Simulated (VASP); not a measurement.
# ZrTiTe4 (P2/m) in VASP: single point with PBEsol

Aim: the single point of ZrTiTe4 with PBEsol.

Everything below comes from runs of VASP 6.6.1. Logs are shortened: lines on timing, memory, paths and dates and some standing lists are left out, and cuts for length are marked.

### 1 The cell of the first run

It takes space group P2/m (No. 10, monoclinic). Conventional cell: a = 6.497 Å, b = 3.781 Å, c = 6.589 Å, α = 90.00°, β = 90.15°, γ = 90.00°. Zr (site symmetry 2/m) has 6 Te at 2.85 to 2.86 Å as nearest neighbours. Around Ti (site symmetry 2/m) lie 6 Te at 2.76 to 2.78 Å. Te (site symmetry m) is surrounded by 2 Ti at 2.76 Å and 1 Zr at 2.85 Å. Te (site symmetry m) has 1 Ti at 2.78 Å and 2 Zr at 2.86 Å as nearest neighbours.

The cell comes from a database or a generator and needn't be the stable form of this composition.

### 2 Single point, PBEsol (relaxed again under DFT PBEsol, scalar-relativistic, plane waves, PAW)

Input file INCAR:

```
SYSTEM = ZrTiTe4
PREC     = Accurate       ! precision mode
ENCUT    = 520            ! plane-wave cutoff, eV
EDIFF    = 1E-6           ! SCF threshold, eV
ISMEAR   = 0              ! smearing method
SIGMA    = 0.1            ! smearing width, eV
LREAL    = .False.        ! projectors in reciprocal space
LASPH    = .True.         ! aspherical terms in the spheres
NELM     = 80             ! most SCF steps
ALGO     = Fast           ! electronic algorithm
ISIF     = 2              ! what is computed and relaxed
LWAVE    = .False.        ! write WAVECAR
LCHARG   = .True.         ! write CHGCAR
GGA      = PS             ! functional
LELF     = .True.         ! ELF
LVHAR    = .True.       
NBANDS   = 33             ! bands
```

Input file KPOINTS:

```
regular mesh
0
Gamma
  6 10 6
  0 0 0
```

Input file POSCAR:

```
ZrTiTe4
1.0
    6.5894478719      0.0000000000     -0.0016429482
    0.0000000000      3.7807039875      0.0000000000
   -0.0152704139      0.0000000000      6.4973984158
Zr Ti Te
1 1 4
Direct
    0.5000000000      0.5000000000      0.0000000000
    0.0000000000      0.0000000000      0.0000000000
    0.8439724229      0.5000000000      0.2667305362
    0.1560275771      0.5000000000      0.7332694638
    0.3228807851      0.0000000000      0.2767316326
    0.6771192149      0.0000000000      0.7232683674
```

Potentials or basis: VASP PAW PBE potentials, release 64 (Zr_sv, Ti_sv, Te).

Run with:

```console
> cat potpaw_PBE.64/Zr_sv/POTCAR potpaw_PBE.64/Ti_sv/POTCAR potpaw_PBE.64/Te/POTCAR > POTCAR
> mpirun -np 1 vasp_std > vasp.out
```

OUTCAR:

```text
SYSTEM = ZrTiTe4
   PREC = Accurate
   ENCUT = 520
   EDIFF = 1E-6
   ISMEAR = 0
   LREAL = .False.
   LASPH = .True.
   NELM = 80
   ISIF = 2
   GGA = PS

 ion  position               nearest neighbor table
   1  0.500  0.500  0.000-   3 2.85   4 2.85   5 2.86   6 2.86   5 2.86   6 2.86
   2  0.000  0.000  0.000-   3 2.76   4 2.76   3 2.76   4 2.76   5 2.78   6 2.78
   3  0.844  0.500  0.267-   2 2.76   2 2.76   1 2.85   4 3.66   5 3.68   5 3.68
   4  0.156  0.500  0.733-   2 2.76   2 2.76   1 2.85   3 3.66   6 3.68   6 3.68
   5  0.323  0.000  0.277-   2 2.78   1 2.86   1 2.86   3 3.68   3 3.68
   6  0.677  0.000  0.723-   2 2.78   1 2.86   1 2.86   4 3.68   4 3.68

  LATTYP: Found a simple monoclinic cell.
 ALAT       =     6.4974163603
 B/A-ratio  =     0.5818780540
 C/A-ratio  =     1.0141643557
 COS(beta)  =    -0.0025995580

  Lattice vectors:

 A1 = (  -0.0152704139,   0.0000000000,   6.4973984158)
 A2 = (   0.0000000000,  -3.7807039875,   0.0000000000)
 A3 = (   6.5894478719,   0.0000000000,  -0.0016429482)

Analysis of symmetry for initial positions (statically):
=====================================================================
 Subroutine PRICEL returns:
 Original cell was already a primitive cell.

 Routine SETGRP: Setting up the symmetry group for a
 simple monoclinic supercell.

 Subroutine GETGRP returns: Found  4 space group operations
 (whereof  4 operations were pure point group operations)
 out of a pool of  4 trial point group operations.

The static configuration has the point symmetry C_2h.

Analysis of symmetry for dynamics (positions and initial velocities):
=====================================================================
 Subroutine PRICEL returns:
 Original cell was already a primitive cell.

 Routine SETGRP: Setting up the symmetry group for a
 simple monoclinic supercell.

 Subroutine GETGRP returns: Found  4 space group operations
 (whereof  4 operations were pure point group operations)
 out of a pool of  4 trial point group operations.

The dynamic configuration has the point symmetry C_2h.

 Subroutine INISYM returns: Found  4 space group operations
 (whereof  4 operations are pure point group operations),
 and found     1 'primitive' translations

----------------------------------------------------------------------------------------

                                     Primitive cell

  volume of cell :     161.8680

  direct lattice vectors                    reciprocal lattice vectors
[... 101 lines left out ...]
   ISIF   =      2    stress and relaxation
   ISYM   =      2    0-nonsym 1-usesym 2-fastsym
   POTIM  = 0.5000    time-step for ionic-motion
   TEBEG  =    0.0;   TEEND  =   0.0 temperature during run
   PSTRESS=    0.0 pullay stress
   NELECT =      48.0000    total number of electrons
   NUPDOWN=      -1.0000    fix difference up-down
   EMIN   =  10.00;   EMAX   =-10.00  energy-range for DOS
   EFERMI =   0.00;   METHOD = LEGACY
   ISMEAR =     0;   SIGMA  =   0.10  broadening in eV -4-tet -1-fermi 0-gaus
   EFERMI_NEDOS =   21; number of points for ismear=-14 and -15
   IALGO  =     68    algorithm
   IMIX   =      4    mixing-type and parameters
     AMIX     =   0.40;   BMIX     =  1.00
     AMIX_MAG =   1.60;   BMIX_MAG =  1.00
  volume/ion in A,a.u.               =      26.98       182.06
  Fermi-wavevector in a.u.,A,eV,Ry     =   1.091696  2.063006 16.215416  1.191799
  Thomas-Fermi vector in A             =   2.227946
   LORBIT       =      0    0 simple, 1 ext, 2 COOP (PROOUT), +10 PAW based schemes
   GGA     = PS    functional components
   LHFCALC =     F    Hartree Fock is set to
   AEXX    =    0.0000 exact exchange contribution
   IVDW    =     0    specifies the selected vdW correction
   LEPSILON=     F    determine dielectric tensor
   LRPA    =     F    only Hartree local field effects (RPA)
 non-spin polarized calculation
 RMM-DIIS sequential band-by-band and
 Gauss-broadening in eV      SIGMA  =   0.10
  energy-cutoff  :      520.00
  volume of cell :      161.87
 maximum number of plane-waves:      4386
 NGX is ok and might be reduce to    50
   NGX = 25   NGY = 15   NGZ = 25

 number of electron      48.0000000 magnetization

 Free energy of the ion-electron system (eV)
  ---------------------------------------------------
  ext. energy  EPLUGINS =         0.00000000
  ---------------------------------------------------
  free energy    TOTEN  =       -36.26650989 eV

  energy without entropy =      -36.25444275  energy(sigma->0) =      -36.26047632

 E-fermi :   7.1502     XC(G=0): -10.1232

 val. band max:        7.1474969866   @ k =  -0.1667   0.1000   0.1667
 cond. band min:       7.1511735966   @ k =   0.1667   0.0000   0.0000
 fundamental gap:      0.0036766100
 Fermi energy:         7.1501698736

 k-point     1 :       0.0000    0.0000    0.0000
  band No.  band energies     occupation
      1     -50.0807      2.00000
      2     -42.0015      2.00000
      3     -26.4618      2.00000
      4     -26.4437      2.00000
      5     -26.4058      2.00000
      6     -20.1294      2.00000
[... 853 lines left out ...]
     32      10.1904      0.00000
     33      11.0233      0.00000

 [... further k-points ...]

------------------------ aborting loop because EDIFF is reached ----------------------------------------

  FORCE on cell =-STRESS in cart. coord.  units (eV):
  Direction    XX          YY          ZZ          XY          YZ          ZX
  --------------------------------------------------------------------------------------
  -------------------------------------------------------------------------------------
  Total        0.0109069      0.0117079      0.0640926      0.0000000      0.0000000     -0.0044557
  in kB        0.1079573      0.1158851      0.6343919      0.0000000      0.0000000     -0.0441024
  external PRESSURE =       0.2860781 kB  Pullay stress =       0.0000000 kB

 VOLUME and BASIS-vectors are now :
 -----------------------------------------------------------------------------
  energy-cutoff  :      520.00
  volume of cell :      161.87
      direct lattice vectors                 reciprocal lattice vectors
     6.589447872  0.000000000 -0.001642948     0.151757872  0.000000000  0.000356667
     0.000000000  3.780703987  0.000000000     0.000000000  0.264501004  0.000000000
    -0.015270414  0.000000000  6.497398416     0.000038374  0.000000000  0.153907845

 POSITION                                       TOTAL-FORCE (eV/Angst)
 -----------------------------------------------------------------------------------
      3.29472      1.89035     -0.00082        -0.000000      0.000000      0.000000
      0.00000      0.00000      0.00000         0.000000      0.000000      0.000000
      5.55724      1.89035      1.73167         0.000616      0.000000      0.021747
      1.01694      1.89035      4.76409        -0.000616      0.000000     -0.021747
      2.12338      0.00000      1.79751        -0.002781      0.000000      0.021780
      4.45080      0.00000      4.69825         0.002781     -0.000000     -0.021780
 -----------------------------------------------------------------------------------
    total drift:                                0.000000     -0.000000     -0.000000

  FREE ENERGIE OF THE ION-ELECTRON SYSTEM (eV)
  ---------------------------------------------------
  free  energy   TOTEN  =       -36.2665098855 eV

  energy  without entropy=      -36.2544427526  energy(sigma->0) =      -36.26047632
```

stdout:

```text
POSCAR found type information on POSCAR ZrTiTe
 POSCAR found :  3 types and       6 ions
 scaLAPACK will be used
 -----------------------------------------------------------------------------
|                                                                             |
|                                                                             |
|     You enforced a specific xc type in the INCAR file but a different       |
[... 60 lines left out ...]
WARNING in EDDRMM: call to ZHEGV failed, returncode =   6  3     13
WARNING in EDDRMM: call to ZHEGV failed, returncode =   6  3     11
WARNING in EDDRMM: call to ZHEGV failed, returncode =   6  3     20
WARNING in EDDRMM: call to ZHEGV failed, returncode =   8  4     33
WARNING in EDDRMM: call to ZHEGV failed, returncode =   6  3     27
WARNING in EDDRMM: call to ZHEGV failed, returncode =   8  4     14
WARNING in EDDRMM: call to ZHEGV failed, returncode =   6  3      9
```

Wall time 28 min (1 thread of AMD EPYC 9R45 (Zen 5), shared host); peak memory 0.67 GiB.

Results:

```yaml
Free_energy: -36.2665 eV
Pressure: 0.0 GPa
Largest_force: 0.022 eV/Å
Band_gap_on_the_k_mesh: none (metal or under the smearing width)
```

Forces on the atoms (eV/Å):
```
Zr   0.000  0.000  0.000
Ti   0.000  0.000  0.000
Te   0.001  0.000  0.022
Te  -0.001  0.000 -0.022
Te  -0.003  0.000  0.022
Te   0.003  0.000 -0.022
```

Levels at points of the mesh, in eV from the Fermi level:
| k point | band 20 | band 21 | band 22 | band 23 | band 24 | band 25 | band 26 | band 27 | band 28 | band 29 |
| --- | --- | --- | --- | --- | --- | --- | --- | --- | --- | --- |
| (0.00, 0.00, 0.00) | -1.74 | -1.14 | -0.03 | 0.35 | 0.56 | 0.57 | 0.57 | 0.98 | 1.01 | 1.75 |
| (0.50, 0.00, 0.00) | -1.64 | -0.70 | -0.69 | -0.66 | -0.64 | 0.12 | 0.30 | 1.08 | 1.22 | 1.87 |
| (0.00, 0.50, 0.00) | -2.61 | -2.53 | -2.04 | -1.85 | -1.42 | 0.80 | 1.26 | 1.37 | 1.45 | 1.96 |
| (0.50, 0.50, 0.00) | -2.49 | -1.92 | -1.78 | -1.20 | -1.11 | -0.14 | 0.09 | 1.22 | 1.75 | 1.91 |
| (0.00, 0.00, 0.50) | -1.65 | -0.88 | -0.48 | -0.40 | 0.54 | 0.55 | 0.58 | 0.63 | 1.15 | 1.75 |
| (0.50, 0.00, 0.50) | -1.76 | -1.70 | -1.30 | -0.58 | -0.51 | 0.28 | 0.38 | 1.41 | 1.54 | 2.15 |
| (0.00, 0.50, 0.50) | -2.47 | -1.92 | -1.83 | -1.78 | -1.65 | 0.70 | 0.78 | 1.28 | 1.28 | 1.33 |
| (0.50, 0.50, 0.50) | -2.13 | -0.95 | -0.92 | -0.50 | -0.41 | -0.41 | -0.35 | 1.22 | 1.74 | 1.94 |

Caveat: the PAW data sets were made with another functional, which shifts forces and pressure a little; this functional lacks dispersion, which binds the layers, so the pressure and a relaxed spacing across them are unreliable. The run has no spin-orbit coupling, so splittings on Te are missing.
